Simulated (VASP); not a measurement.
# ScPt3 (Pm-3m) in VASP: a series of runs, part 2 of 2

VASP 6.6.1.

**3. Single point, r2SCAN**

This run uses another cell than the first one, of 16.71 Å³/atom.

File POSCAR:

```
ScPt3
1.0
    4.0579125300      0.0000000000      0.0000000000
    0.0000000000      4.0579125300      0.0000000000
    0.0000000000      0.0000000000      4.0579125300
Sc Pt
1 3
Direct
    0.0000000000      0.0000000000      0.0000000000
    0.0000000000      0.5000000000      0.5000000000
    0.5000000000      0.0000000000      0.5000000000
    0.5000000000      0.5000000000      0.0000000000
```

File INCAR.step1:

```
PREC     = Accurate       # precision mode
ENCUT    = 520            # plane-wave cutoff, eV
ISMEAR   = -1             # smearing method
SIGMA    = 0.1            # smearing width, eV
LREAL    = F              # projectors in reciprocal space
LASPH    = T              # aspherical terms in the spheres
NELM     = 60             # most SCF steps
NBANDS   = 28             # bands
GGA      = PE             # functional
ALGO     = Normal         # electronic algorithm
EDIFF    = 1E-4           # SCF threshold, eV
LWAVE    = T              # write WAVECAR
LCHARG   = F              # write CHGCAR
```

File INCAR.step2:

```
PREC     = Accurate       # precision mode
ENCUT    = 520            # plane-wave cutoff, eV
EDIFF    = 1E-6           # SCF threshold, eV
ISMEAR   = -1             # smearing method
SIGMA    = 0.1            # smearing width, eV
LREAL    = F              # projectors in reciprocal space
LASPH    = T              # aspherical terms in the spheres
NELM     = 60             # most SCF steps
ALGO     = Normal         # electronic algorithm
ISIF     = 2              # what is computed and relaxed
LWAVE    = F              # write WAVECAR
LCHARG   = F              # write CHGCAR
METAGGA  = R2SCAN         # meta-GGA
LMIXTAU  = T            
NBANDS   = 28             # bands
ISTART   = 1
```

File KPOINTS:

```
regular mesh
0
Gamma
  9 9 9
```

Potentials or basis: VASP PAW PBE potentials, release 64 (Sc_sv, Pt).

Run with:

```console
> cat potpaw_PBE.64/Sc_sv/POTCAR potpaw_PBE.64/Pt/POTCAR > POTCAR
> cp INCAR.step1 INCAR
> mpirun -np 1 vasp_std > vasp.out
> cp INCAR.step2 INCAR
> mpirun -np 1 vasp_std > vasp.out
```

OUTCAR:

```text
PREC = Accurate
   ENCUT = 520
   EDIFF = 1E-6
   ISMEAR = -1
   LREAL = F
   LASPH = T
   NELM = 60
   ISIF = 2
   METAGGA = R2SCAN
   ISTART = 1

 ion  position               nearest neighbor table
   1  0.000  0.000  0.000-   2 2.87   3 2.87   4 2.87   2 2.87   3 2.87   2 2.87   4 2.87   2 2.87
                             3 2.87   4 2.87   3 2.87   4 2.87
   2  0.000  0.500  0.500-   1 2.87   3 2.87   4 2.87   1 2.87   4 2.87   1 2.87   3 2.87   1 2.87
                             3 2.87   4 2.87   4 2.87   3 2.87
[... 949 lines left out ...]
  --------------------------------------------------------------------------------------
  -------------------------------------------------------------------------------------
  Total       -4.3528043     -4.3528043     -4.3528043      0.0000000     -0.0000000      0.0000000
  in kB     -104.3690375   -104.3690375   -104.3690375      0.0000000     -0.0000000      0.0000000
  external PRESSURE =    -104.3690375 kB  Pullay stress =       0.0000000 kB

 VOLUME and BASIS-vectors are now :
 -----------------------------------------------------------------------------
  energy-cutoff  :      520.00
  volume of cell :       66.82
      direct lattice vectors                 reciprocal lattice vectors
     4.057912530  0.000000000  0.000000000     0.246432123  0.000000000  0.000000000
     0.000000000  4.057912530  0.000000000     0.000000000  0.246432123  0.000000000
     0.000000000  0.000000000  4.057912530     0.000000000  0.000000000  0.246432123

 POSITION                                       TOTAL-FORCE (eV/Angst)
 -----------------------------------------------------------------------------------
      0.00000      0.00000      0.00000         0.000000      0.000000      0.000000
      0.00000      2.02896      2.02896         0.000000      0.000000      0.000000
      2.02896      0.00000      2.02896         0.000000      0.000000      0.000000
      2.02896      2.02896      0.00000         0.000000      0.000000      0.000000
 -----------------------------------------------------------------------------------
    total drift:                                0.000000      0.000000     -0.000000

  FREE ENERGIE OF THE ION-ELECTRON SYSTEM (eV)
  ---------------------------------------------------
  free  energy   TOTEN  =      -170.2755075524 eV

  energy  without entropy=     -170.1890245859  energy(sigma->0) =     -170.23226607
```

OSZICAR.step1:

```text
N       E                     dE             d eps       ncg     rms          rms(c)
DAV:   1     0.374882174761E+03    0.37488E+03   -0.18806E+04  1960   0.149E+03
DAV:   2     0.426918588179E+01   -0.37061E+03   -0.35885E+03  1972   0.418E+02
DAV:   3    -0.292650011462E+02   -0.33534E+02   -0.30531E+02  2988   0.106E+02
DAV:   4    -0.307749128624E+02   -0.15099E+01   -0.14827E+01  2972   0.271E+01
DAV:   5    -0.307836749268E+02   -0.87621E-02   -0.87522E-02  2392   0.171E+00    0.159E+01
DAV:   6    -0.289771652524E+02    0.18065E+01   -0.40185E+00  2956   0.162E+01    0.683E+00
DAV:   7    -0.287380507230E+02    0.23911E+00   -0.79380E-01  3004   0.105E+01    0.269E+00
DAV:   8    -0.287002205065E+02    0.37830E-01   -0.16337E-01  3016   0.348E+00    0.183E+00
DAV:   9    -0.286939789602E+02    0.62415E-02   -0.13354E-02  2500   0.753E-01    0.382E-01
DAV:  10    -0.286932450180E+02    0.73394E-03   -0.75579E-04  3076   0.285E-01    0.745E-02
DAV:  11    -0.286932604587E+02   -0.15441E-04   -0.40074E-05  1084   0.737E-02
   1 F= -.28693260E+02 E0= -.28648051E+02  d E =-.904198E-01
```

It took 3.5 min on 1 thread of Intel Xeon Platinum 8259CL at 2.50GHz (Skylake/Cascade Lake), shared host; peak memory 0.2 GiB.

What came out:

```
Free energy            : -170.2755 eV
Pressure               : -10.4 GPa
Band gap on the k mesh : zero (an odd number of electrons rules out a gap without spin polarisation)
```

Levels at points of the mesh, in eV from the Fermi level:
| k point | band 17 | band 18 | band 19 | band 20 | band 21 | band 22 | band 23 | band 24 | band 25 | band 26 |
| --- | --- | --- | --- | --- | --- | --- | --- | --- | --- | --- |
| (0.00, 0.00, 0.00) | -0.09 | 0.42 | 0.42 | 0.42 | 2.47 | 2.47 | 2.47 | 3.25 | 3.25 | 4.25 |

Caveat: the cell stands under tension; the PAW data sets were made with another functional, which shifts forces and pressure a little; spin-orbit coupling is left out, which moves the levels of the heavy elements.
